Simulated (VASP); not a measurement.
# Co3Sn2S2: how cutoff and mesh change the moments, part 2 of 2

How far do the magnetic moments of Co3Sn2S2 depend on cutoff and mesh? The starting structure is a measured crystal structure from the Crystallography Open Database. The reference starts from ferromagnetic moments.

VASP 6.6.1.

Results so far: reference 0.34 μB on Co; a 4×4×4 mesh 0.32 μB on Co.

### 4. Run with a 10×10×10 mesh (continued)

Level of this step: PBEsol, spin-polarised from a ferromagnetic start; plane waves and PAW (Sn_d, Co, S) (VASP).

OUTCAR, selected parts (step 4):

```text
  Total       -3.6198437     -3.6198437     -4.1691954      0.0000000      0.0000000      0.0000000
  in kB      -53.3219208    -53.3219208    -61.4141171      0.0000000      0.0000000      0.0000000
  external PRESSURE =     -56.0193195 kB  Pullay stress =       0.0000000 kB

 POSITION                                       TOTAL-FORCE (eV/Angst)
 -----------------------------------------------------------------------------------
      0.00000      0.00000      0.00000        -0.000000     -0.000000      0.000000
      0.00000     -0.00000      6.56370        -0.000000     -0.000000      0.000000
     -1.33935      0.77327      2.18790        -0.000000     -0.000000      0.000000
      1.33935      0.77327      2.18790        -0.000000     -0.000000      0.000000
      0.00000     -1.54655      2.18790         0.000000     -0.000000     -0.000000
      0.00000     -0.00000      9.41235        -0.000000     -0.000000      0.769965
      0.00000     -0.00000      3.71505        -0.000000      0.000000     -0.769965
 -----------------------------------------------------------------------------------
    total drift:                               -0.000000      0.000000      0.000000

  FREE ENERGIE OF THE ION-ELECTRON SYSTEM (eV)
  ---------------------------------------------------
  free  energy   TOTEN  =       -43.5068139938 eV

  energy  without entropy=      -43.5148709991  energy(sigma->0) =      -43.50949966

 magnetization (x)
# of ion       s       p       d       tot
------------------------------------------
    1        0.007  -0.020  -0.004  -0.017
    2        0.018  -0.024  -0.003  -0.010
    3       -0.000  -0.005   0.346   0.341
    4       -0.000  -0.005   0.346   0.341
    5       -0.000  -0.005   0.346   0.341
    6       -0.001   0.011   0.000   0.011
    7       -0.001   0.011   0.000   0.011
--------------------------------------------------
tot          0.022  -0.038   1.032   1.016

[... 1 part as in an earlier step ...]

[... 2 further parts left out ...]
[key lines of the parts left out:]
E-fermi :   9.6066
```

A 10×10×10 mesh: the moments inside the Co spheres have a mean size of 0.34 μB, and the cell carries 1.00 μB, with no gap.

### 5. Run with a cutoff of 550 eV

Against step 2 the input has ENCUT = 550.

Input file INCAR:

```
SYSTEM = Co3Sn2S2
PREC = Accurate
ENCUT = 550
EDIFF = 1E-06
NELM = 150
ISMEAR = 1
SIGMA = 0.15
LREAL = .FALSE.
ALGO = Normal
GGA = PS
NBANDS = 45
ISPIN = 2
MAGMOM = 0 0 2 2 2 0 0
LMAXMIX = 4
LORBIT = 11
LWAVE = .FALSE.
LCHARG = .FALSE.
KPAR = 4
```

Input file POSCAR:

```
Co3Sn2S2
1.0
    2.6786950000      1.5465452793      4.3758000000
   -2.6786950000      1.5465452793      4.3758000000
    0.0000000000     -3.0930905587      4.3758000000
Sn Co S
2 3 2
Direct
    0.0000000000      0.0000000000      0.0000000000
    0.5000000000      0.5000000000      0.5000000000
    0.0000000000      0.5000000000      0.0000000000
    0.5000000000      0.0000000000      0.0000000000
    0.0000000000      0.0000000000      0.5000000000
    0.7170000000      0.7170000000      0.7170000000
    0.2830000000      0.2830000000      0.2830000000
```

Input file KPOINTS:

```
Automatic mesh
0
Gamma
8 8 8
0 0 0
```

The projector-augmented-wave data sets are Sn_d, Co and S (PBE family, release 64).

Run with:

```
$ mpirun -np 4 vasp_std
```

Log:

```text
[... set-up lines as in an earlier step ...]
 entering main loop
       N       E                     dE             d eps       ncg     rms          rms(c)
DAV:   1     0.690991078955E+03    0.69099E+03   -0.30496E+04 11868   0.220E+03
DAV:   2     0.687368155193E+02   -0.62225E+03   -0.59422E+03 11700   0.557E+02
DAV:   3    -0.383889126683E+02   -0.10713E+03   -0.10183E+03 12309   0.207E+02
DAV:   4    -0.460437956970E+02   -0.76549E+01   -0.74713E+01 13724   0.556E+01
[...]
DAV:  14    -0.435042202013E+02   -0.17749E-05   -0.37863E-05 14982   0.407E-02    0.358E-02
DAV:  15    -0.435042207551E+02   -0.55383E-06   -0.13383E-05 14009   0.295E-02    0.104E-02
DAV:  16    -0.435042210222E+02   -0.26711E-06   -0.14666E-06  8045   0.845E-03
   1 F= -.43504221E+02 E0= -.43506523E+02  d E =0.690699E-02  mag=     0.9969
```

Elapsed: 6.2 min, on 4 MPI ranks of Intel Xeon Platinum 8488C (Sapphire Rapids), shared host; peak memory 2.7 GiB.

Parts of OUTCAR (step 5):

```text
  Total       -3.5048812     -3.5048812     -4.0539284      0.0000000      0.0000000     -0.0000000
  in kB      -51.6284712    -51.6284712    -59.7161818      0.0000000      0.0000000     -0.0000000
  external PRESSURE =     -54.3243747 kB  Pullay stress =       0.0000000 kB

 POSITION                                       TOTAL-FORCE (eV/Angst)
 -----------------------------------------------------------------------------------
      0.00000      0.00000      0.00000        -0.000000     -0.000000     -0.000000
      0.00000     -0.00000      6.56370         0.000000     -0.000000      0.000000
     -1.33935      0.77327      2.18790        -0.000000     -0.000000     -0.000000
      1.33935      0.77327      2.18790        -0.000000     -0.000000     -0.000000
      0.00000     -1.54655      2.18790         0.000000     -0.000000      0.000000
      0.00000     -0.00000      9.41235        -0.000000     -0.000000      0.767994
      0.00000     -0.00000      3.71505        -0.000000      0.000000     -0.767994
 -----------------------------------------------------------------------------------
    total drift:                               -0.000000      0.000000     -0.000000

  FREE ENERGIE OF THE ION-ELECTRON SYSTEM (eV)
  ---------------------------------------------------
  free  energy   TOTEN  =       -43.5042210222 eV

  energy  without entropy=      -43.5111280143  energy(sigma->0) =      -43.50652335

[... 2 parts as in an earlier step ...]

[... 2 further parts left out ...]
[key lines of the parts left out:]
E-fermi :   9.6054
```

A cutoff of 550 eV: the moments inside the Co spheres have a mean size of 0.34 μB, and the cell carries 1.00 μB, with no gap.

### 6. The runs compared

```csv
run,mean size of the moment on Co (μB),cell (μB),gap on the mesh (eV),core minutes
reference,0.34,1.0,none,12.4
a 4×4×4 mesh,0.32,0.95,none,3.73
a 10×10×10 mesh,0.34,1.0,none,22.0
a cutoff of 550 eV,0.34,1.0,none,24.6
```

Core minutes are wall time times ranks of the run shown, on a shared host.

### 7. What came out

- mean size of the moment on Co, reference: 0.34 μB
- mean size of the moment on Co, a 4×4×4 mesh: 0.32 μB
- mean size of the moment on Co, a 10×10×10 mesh: 0.34 μB
- mean size of the moment on Co, a cutoff of 550 eV: 0.34 μB

In words: The Co moment is 0.34 μB in the reference and moves most with a 4×4×4 mesh, by -0.018 μB. On finer settings it changes by +0.000 μB with a 10×10×10 mesh and +0.000 μB with a cutoff of 550 eV. The functional and the magnetic order aren't tested here. Further runs on this material are not shown.

[Lines on the potential files, build, host, timing and source positions are cut from VASP's logs without a mark.]

[Logs are printed without paths, hosts, clocks, repeated set-up lines and the standing remarks that a program may print on its own settings, such as how far it seeks lower states.]

[Hosts, paths, dates, database ids (printed as entryN), source tags and the programs' standing remarks are cut or masked in the printed files.]
